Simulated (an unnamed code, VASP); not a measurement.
# Cross-check of AlCr2 between VASP and the unnamed code, part 2 of 2

Wanted: the spread between two codes on one cell, functional and k mesh.

VASP 6.6.1 and the unnamed code.

So far: Set-up; VASP: relaxation of cell and atoms, PBEsol.

## Step 3: unnamed code: relaxation of cell and atoms, PBEsol

Level of this step: the unnamed code beside VASP: Kohn-Sham DFT, plane waves, PBEsol (unnamed code).

The unnamed code runs on its default PAW (the set named soft_2) files.

The same cell, functional, mesh and smearing now go to the unnamed code, which takes its cutoff from its data sets.

Contents of input.yaml:

```yaml
crystal:
  lattice:
    - [-1.465389668, 1.465389668, 4.3128422586]
    - [1.465389668, -1.465389668, 4.3128422586]
    - [1.465389668, 1.465389668, -4.3128422586]
  atoms:
    - { symbol: Cr, position: [0.68450727, 0.68450727, 0.0], spin: 3.0 }
    - { symbol: Cr, position: [0.31549273, 0.31549273, 0.0], spin: -3.0 }
    - { symbol: Al, position: [0.0, 0.0, 0.0] }
hamiltonian:
  xc: pbesol
  pseudopotentials: { kind: paw }
magnetization:
  spin_polarized: true
kpoints:
  mp_grid: { grid: [14, 14, 14] }
scf:
  occupations: { method: methfessel_paxton, width: 0.1 }
relax:
  f_tol: 0.01
  max_steps: 60
  cell: { stress_tol: 0.05 }
output:
  forces: true
  stress: true
  write_density: true
  write_potential: true
  elf: true
  volumetric_format: npy
```

Run with:

```bash
> dft run input.yaml --threads 4 --pin off --max-ram 9216MiB --backend cpu --events-out ev --progress --plain --runs-dir out
```

Numbers of over 12 decimals in the logs are rounded to 6 here.

Log:

```text
Engine: dft, x86_64-unknown-linux-gnu
Pseudopotentials: kind: paw
Pseudopotential: Cr, paw, valence charge 14, recommended cutoff 420 eV (normal), Cr.paw
Pseudopotential: Al, paw, valence charge 3, recommended cutoff 420 eV (normal), Al.paw
Functional definition: PBEsol
  exchange = pbesol_x
  correlation = pbesol_c
Crystal: 3 atoms, lattice volume = 37.045 Å³
Basis set: ecut = 420 eV, 699 PW (Γ), exchange–correlation on 64×64×64 points (8 copies of the dense FFT grid, shifted against one another)
Bands: 23, of which v1, the nominal top of the filled ones, is band 16 counted from 1 (15 counted from 0)
Symmetry: 8 space group operations
Space group: I4mm (ITA 107), of the structure as read, at distance tolerance 3.3e-5 Å
Magnetic group: BNS 139.533 (UNI 1193), of the structure as read, at distance tolerance 3.3e-5 Å
k-points: 244 of 2744 (time reversal used)
Non-local potential: Cr, projectors of the file, l = 0: 3, l = 1: 2, l = 2: 3, l = 3: 1
Non-local potential: Al, projectors of the file, l = 0: 2, l = 1: 2, l = 2: 1
PAW form: soft (Blöchl's): semilocal exchange-correlation on the pseudo side does not see the compensation charge
PAW frozen core: Cr, regenerated for the run's functional, and the local potential with it (the file was generated under x = pbe(κ = 0.804, μ = 0.219515), c = pbe(β = 0.066725))
PAW frozen core: Al, regenerated for the run's functional, and the local potential with it (the file was generated under x = pbe(κ = 0.804, μ = 0.219515), c = pbe(β = 0.066725))
PAW one-centre angular grid: Cr, 590 points (default); XC on 64 Gauss nodes
PAW one-centre angular grid: Al, 110 points (default); XC on 64 Gauss nodes
Initial density: superposition of atomic densities (chi_scale 0.1, normalization cell)
Starting moments: Σ|m| = 6 μB on 2 of 3 sites
Starting magnetic order: antiferromagnet; an inversion exchanges its spin sublattices: spin-degenerate at every k-point
Initial wavefunctions: pseudopotential atomic-orbital guess
Functional: x = pbesol(κ = 0.804, μ = 0.123457), c = pbesol(β = 0.046)
SCF iter   1: F=—  HF=-7226.387190 eV  |F-HF|=—  |Δ(HF+E_count)|=         —  Δρ=1.07e-1 (↑1.07e-1 ↓1.07e-1)  dr2=1.09e1  dr2_m=1.17e0  M=0.000 μB ∫|m|=3.808 μB  β_m=0.30  ethr=3.10e-3  ⟨swp⟩=4.1  Hψ=42435  notcnv=0
Mixer restart at iter 1: flushing history
preconditioner: auto → Kerker (q_TF=auto, 2.648 Å⁻¹)  [metal: Δε(μ)=0.010 eV  Ē_g=7.126 eV  σ=0.100 eV  W_gap=0.06  n_scr=10 (ndim 8)  ℏωp=23.6 eV  f_vac=0.000  D(μ)=2.02/eV (n_scr^D=24)]
spin=Collinear: Kerker preconditioning applied to the charge; magnetization (m = ρ↑ − ρ↓) channel mixes plain (no charge-response kernel on spin).
SCF iter   2: F=—  HF=-7223.502603 eV  |F-HF|=—  |Δ(HF+E_count)|=    2.88e0  Δρ=5.59e-2 (↑5.59e-2 ↓5.59e-2)  dr2=2.76e0  dr2_m=3.92e-1  M=-0.000 μB ∫|m|=3.870 μB  β_m=0.44  ethr=3.10e-3  ⟨swp⟩=2.1  Hψ=24494  notcnv=0  defer=932
SCF iter   3: F=—  HF=-7222.766727 eV  |F-HF|=—  |Δ(HF+E_count)|=   7.36e-1  Δρ=2.14e-2 (↑2.14e-2 ↓2.14e-2)  dr2=1.75e-1  dr2_m=9.82e-2  M=-0.000 μB ∫|m|=3.668 μB  β_m=0.72  ethr=3.10e-3  ⟨swp⟩=3.0  Hψ=22282  notcnv=0  defer=942
SCF iter   4: F=—  HF=-7223.828588 eV  |F-HF|=—  |Δ(HF+E_count)|=         —  Δρ=8.45e-2 (↑8.45e-2 ↓8.45e-2)  dr2=5.53e-2  dr2_m=2.41e0  M=0.000 μB ∫|m|=1.162 μB  β_m=1.00  ethr=5.63e-4  ⟨swp⟩=3.0  Hψ=23858  notcnv=0  defer=950
Mixer restart at iter 4: flushing history
SCF iter   5: F=—  HF=-7223.300158 eV  |F-HF|=—  |Δ(HF+E_count)|=   5.28e-1  Δρ=1.03e-2 (↑1.03e-2 ↓1.03e-2)  dr2=7.91e-2  dr2_m=1.82e-2  M=0.000 μB ∫|m|=0.951 μB  β_m=0.72  ethr=1.61e-4  ⟨swp⟩=2.2  Hψ=21471  notcnv=0  defer=950
SCF iter   6: F=—  HF=-7223.296221 eV  |F-HF|=—  |Δ(HF+E_count)|=         —  Δρ=1.36e-2 (↑1.36e-2 ↓1.36e-2)  dr2=2.20e-2  dr2_m=5.48e-2  M=0.000 μB ∫|m|=0.667 μB  β_m=0.72  ethr=1.61e-4  ⟨swp⟩=2.0  Hψ=22737  notcnv=0  defer=944
Mixer restart at iter 6: flushing history
SCF iter   7: F=—  HF=-7223.289809 eV  |F-HF|=—  |Δ(HF+E_count)|=   6.41e-3  Δρ=8.32e-3 (↑8.30e-3 ↓8.32e-3)  dr2=8.58e-3  dr2_m=2.13e-2  M=-0.000 μB ∫|m|=0.546 μB  β_m=0.86  ethr=7.10e-5  ⟨swp⟩=2.0  Hψ=22268  notcnv=0  defer=948
SCF iter   8: F=—  HF=-7223.290081 eV  |F-HF|=—  |Δ(HF+E_count)|=   2.72e-4  Δρ=7.46e-3 (↑7.46e-3 ↓7.43e-3)  dr2=6.86e-3  dr2_m=1.66e-2  M=0.000 μB ∫|m|=0.389 μB  β_m=0.47  ethr=2.77e-5  ⟨swp⟩=2.0  Hψ=20764  notcnv=0  defer=948
SCF iter   9: F=—  HF=-7223.287377 eV  |F-HF|=—  |Δ(HF+E_count)|=   2.70e-3  Δρ=3.60e-3 (↑3.56e-3 ↓3.60e-3)  dr2=4.63e-5  dr2_m=4.33e-3  M=-0.000 μB ∫|m|=0.226 μB  β_m=0.96  ethr=2.21e-5  ⟨swp⟩=2.0  Hψ=20925  notcnv=0  defer=948
SCF iter  10: F=—  HF=-7223.287353 eV  |F-HF|=—  |Δ(HF+E_count)|=   2.38e-5  Δρ=5.56e-4 (↑2.77e-4 ↓5.56e-4)  dr2=8.70e-5  dr2_m=4.33e-5  M=0.000 μB ∫|m|=0.026 μB  β_m=0.97  ethr=1.49e-7  ⟨swp⟩=3.0  Hψ=22592  notcnv=0  defer=952
SCF iter  11: F=—  HF=-7223.287353 eV  |F-HF|=—  |Δ(HF+E_count)|=   4.34e-7  Δρ=2.94e-4 (↑2.94e-4 ↓1.68e-4)  dr2=6.85e-5  dr2_m=1.49e-6  M=-0.000 μB ∫|m|=0.006 μB  β_m=0.71  ethr=1.49e-7  ⟨swp⟩=2.0  Hψ=18380  notcnv=0  defer=952
[...]
SCF iter  19: F=—  HF=-7223.280226 eV  |F-HF|=—  |Δ(HF+E_count)|=   1.64e-9  S|Δr|=    0.00e0  Δρ=3.37e-6 (↑2.55e-6 ↓3.37e-6)  dr2=1.08e-8  dr2_m=3.39e-10  M=-0.000 μB ∫|m|=0.000 μB  β_m=0.90  ethr=1.83e-10  ⟨swp⟩=6.2  Hψ=47189  notcnv=0
SCF iter  20: F=-7223.280226 eV  HF=-7223.280226 eV  |F-HF|=9.97e-10  |Δ(HF+E_count)|=   1.69e-9  S|Δr|=    0.00e0  Δρ=9.95e-7 (↑6.59e-7 ↓9.95e-7)  dr2=1.08e-9  dr2_m=1.82e-11  M=-0.000 μB ∫|m|=0.000 μB  ethr=3.50e-11  ⟨swp⟩=5.8  Hψ=41067  notcnv=0
WARN: the starting moments were not kept: the SCF closed with an absolute magnetisation of 6.2e-5 μB, where they sum to 6 μB in size (2 sites). That is at most 0.1 of that sum. Measured as dr2_m measures the in/out step, that magnetisation stands 1.8e-9 eV from none, at or under the dr2_threshold of 1.0e-7 eV: it is no larger than a step whose dr2_m would equal this threshold. The system may hold no moment; this SCF  [...]
SCF 1 converged in 20 iterations: F = -7223.280226 eV  dr2 = 1.08e-9
  greatest PAW one-centre occupation: 1.000 electrons in one spin orbital (limit 2), on the Cr atom at site 1 (counted from 0), in its partial waves of l = 0
relax step   1: F+E_penalty+E_count = -7223.28022612 eV  Δ(F+E_penalty+E_count) = +0.000e0 eV  max|allowed force component| = 1.891e-1 eV/Å  Δτ_max = 0.0000 Å  P = -2.500 GPa  Ω = 37.045 Å³  (20 SCF iters, dr2 threshold 1.00e-7 eV, accepted)
[...]
relax step   2: F+E_penalty+E_count = -7223.28441441 eV  Δ(F+E_penalty+E_count) = -4.188e-3 eV  max|allowed force component| = 2.028e-2 eV/Å  Δτ_max = 0.0028 Å  P = -0.518 GPa  Ω = 36.703 Å³  energy of the carried Pulay correction = +1.589e-4 eV  (11 SCF iters, dr2 threshold 3.00e-7 eV, accepted)
[...]
relax step   3: F+E_penalty+E_count = -7223.28465374 eV  Δ(F+E_penalty+E_count) = -2.393e-4 eV  max|allowed force component| = 1.422e-2 eV/Å  Δτ_max = 0.0001 Å  P = +0.044 GPa  Ω = 36.606 Å³  energy of the carried Pulay correction = +2.043e-4 eV  (10 SCF iters, dr2 threshold 3.00e-7 eV, accepted)
[...]
relax step   4: F+E_penalty+E_count = -7223.28465833 eV  Δ(F+E_penalty+E_count) = -4.593e-6 eV  max|allowed force component| = 3.681e-4 eV/Å  Δτ_max = 0.0005 Å  P = +0.008 GPa  Ω = 36.617 Å³  energy of the carried Pulay correction = +1.994e-4 eV  (10 SCF iters, dr2 threshold 1.26e-8 eV, accepted)
[...]
relax step   5: F+E_penalty+E_count = -7223.28447409 eV  Δ(F+E_penalty+E_count) = +1.842e-4 eV  max|allowed force component| = 2.648e-4 eV/Å  Δτ_max = 0.0000 Å  P = +0.000 GPa  Ω = 36.617 Å³  stress off target by 1.16e-2 GPa  SCF on the basis re-selected at this cell (its energy is not comparable with the rows above)  (6 SCF iters)
basis re-selected at this cell: Δ(F+E_penalty+E_count) = +1.842e-4 eV, ΔP = -0.008 GPa vs the last step (what re-selecting the basis moved, of the pressure what is left beyond the Pulay correction that the steps carried, after the strain that the cell walked since its last selection, with what the two solves' SCF thresholds leave and, on support functions, any second-order correction that the steps lacked; it is no m [...]
SCF converged after 6 iterations
Stability not checked: this state was not tested for a lower state beside it, because cold or Methfessel-Paxton smearing, or corrected tetrahedra, fill the levels in a way that the test cannot read (fill_not_monotonic; see scf.lower_state_search)
Magnetization: 0.0000 μB (15.5000 up, 15.5000 down)
Absolute magnetization: 0.0000 μB (∫|ρ↑−ρ↓|, with the PAW one-centre terms)
Spin contamination: 0.0000 ħ² per cell (⟨S²⟩ above its minimum at these occupations)
Per-site moments (μB) at R_I (Å): [(-6.725414109505736e-6, 0.968838), (6.7356807696546495e-6, 0.968838), (-4.440207315503899e-10, 1.074420)]
Free energy (F): -7223.284474 eV
Harris-Foulkes:  -7223.284474 eV  (|F-HF|=2.09e-11)
Internal energy: -7223.284239 eV  (E = F + TS)
E sigma→0 (E₀):  -7223.284415 eV
Entropy (-TS):   -0.000235 eV (-0.078 meV/atom)
Fermi energy:    15.518521 eV
--- Per-component energies (eV) ---
  E_band       = -353.829069
  E_kinetic    = 715.980082
  E_local      = -3408.225003  (includes V_loc(G=0)·N_el)
  E_nonlocal   = 173.085949
  E_hartree    = 1519.260408
  E_xc         = -319.305060
  E_vxc        = -387.823704  (∫ρ·V_xc dr)
  E_paw        = -2791.471902  (= ΣΔE_a)
  E_vpaw       = -485.368034  (= ΣTr[D̂ρ^β])
  E_aug_tail   = 0.000670  (compensation charges beyond the density's cutoff)
  E_ewald      = -3112.948521
  E_core_change = 0.339138  (= ΣΔE_core)
  E_smearing   = -0.000235  (= −TS)
  E_closure    = -0.000000  (closes the sum)
  Σ components = -7223.284474   (vs F -7223.284474, Δ=0.00e0)
--- Forces (eV/Å), atoms counted from 1 ---
  atom   1  Cr     0.00000000     0.00000000     0.00026146
  atom   2  Cr    -0.00000000     0.00000000    -0.00026546
  atom   3  Al    -0.00000000     0.00000000     0.00000195
  max |Σ_I F_I| component: 2.05e-6 eV/Å
--- Stress (GPa, compression-positive) ---
       -0.005731       0.000000       0.000000
        0.000000      -0.005731       0.000000
        0.000000       0.000000       0.011649
  P = ⅓ Tr σ = 0.0001 GPa (0.001 kbar)
--- Band table (eV; the first three rows and the last of 488) ---
  k-point 0 ↑: bands = [... 12 lower, 14.8025, 15.4965, 15.4965, 15.6835, 15.6835, 15.8137, 17.8571, 18.0310, ... 3 higher]
  k-point 1 ↑: bands = [... 12 lower, 14.5289, 15.0011, 15.4532, 15.4815, 15.9924, 16.4174, 17.8489, 18.0889, ... 3 higher]
  k-point 2 ↑: bands = [... 12 lower, 14.2428, 14.2604, 15.2129, 15.4425, 16.3751, 16.9226, 17.6068, 18.6145, ... 3 higher]
  k-point 243 ↓: bands = [... 12 lower, 14.8402, 15.1724, 15.1724, 16.2755, 16.3644, 16.3644, 16.7136, 17.9703, ... 3 higher]
--- Relaxed structure (4 steps of the walk, 4 accepted, 1 SCFs on fresh bases) ---
  F+E_penalty+E_count = -7223.28447409 eV   max|allowed force component| = 2.648e-4 eV/Å   (the final SCF, on the basis selected at the relaxed cell)
  cell:  # Å, volume = 36.6167 Å³
    - [-1.461181, 1.461181, 4.287571]
    - [1.461181, -1.461181, 4.287571]
    - [1.461181, 1.461181, -4.287571]
  atoms:
    - { symbol: Cr, position: [0.684907, 0.684907, 0] }
    - { symbol: Cr, position: [0.315093, 0.315093, 0] }
    - { symbol: Al, position: [3.3884240396058815e-9, 3.3884240396058815e-9, 0] }
```

It took 56 s on 4 threads of Intel Xeon Platinum 8559C (Emerald Rapids), shared host; peak memory 0.82 GiB.

## Step 4: Side by side

Known differences besides the PAW data sets themselves: both relaxations stop at a tolerance, which leaves soft axes loose, and VASP keeps its plane-wave basis; the data sets hold 31 valence electrons in the unnamed code (default PAW (the set named soft_2) files) and 27 in VASP; the cutoff is 420 eV in the unnamed code and 450 eV in VASP; the unnamed code makes its cores anew for this functional, VASP keeps those of its PBE data sets; VASP leaves aspherical gradient terms in its spheres out (LASPH is not set), the unnamed code keeps them; the unnamed code adds a Pulay correction to the stress that steers its cell, VASP none. Total energies have different zeros and are not compared.

Compared:

| quantity | unnamed code | VASP | difference |
| --- | --- | --- | --- |
| volume (Å³) | 36.62 | 36.51 | +0.29 % |
| edge a after relaxation, in the typed setting (Å) | 4.760 | 4.756 | +0.07 % |

The walks stopped with 0.00 GPa left in the unnamed code and 0.03 GPa in VASP; each walk ends within a tolerance, so the volume difference is uncertain by about these residues over the bulk modulus, most in soft cells.

## Step 5: Outcome

| Item | Value |
| --- | --- |
| difference in volume (relaxation of cell and atoms, PBEsol) | 0.29 % |

What this shows: The difference in volume is 0.29 % (relaxation of cell and atoms, PBEsol), within the 1.2 % picked in this series as the mark of a large difference, as far as the stopping tolerances let one tell. How closely two codes agree says nothing of how well the functional describes the real material.

[Lines on the potential files, build, host, timing and source positions are cut from VASP's logs without a mark.]

[Logs are printed without paths, hosts, clocks, repeated set-up lines and the standing remarks that a program may print on its own settings, such as how far it seeks lower states.]

[Hosts, paths, dates, database ids (printed as entryN), source tags and the programs' standing remarks are cut or masked in the printed files.]
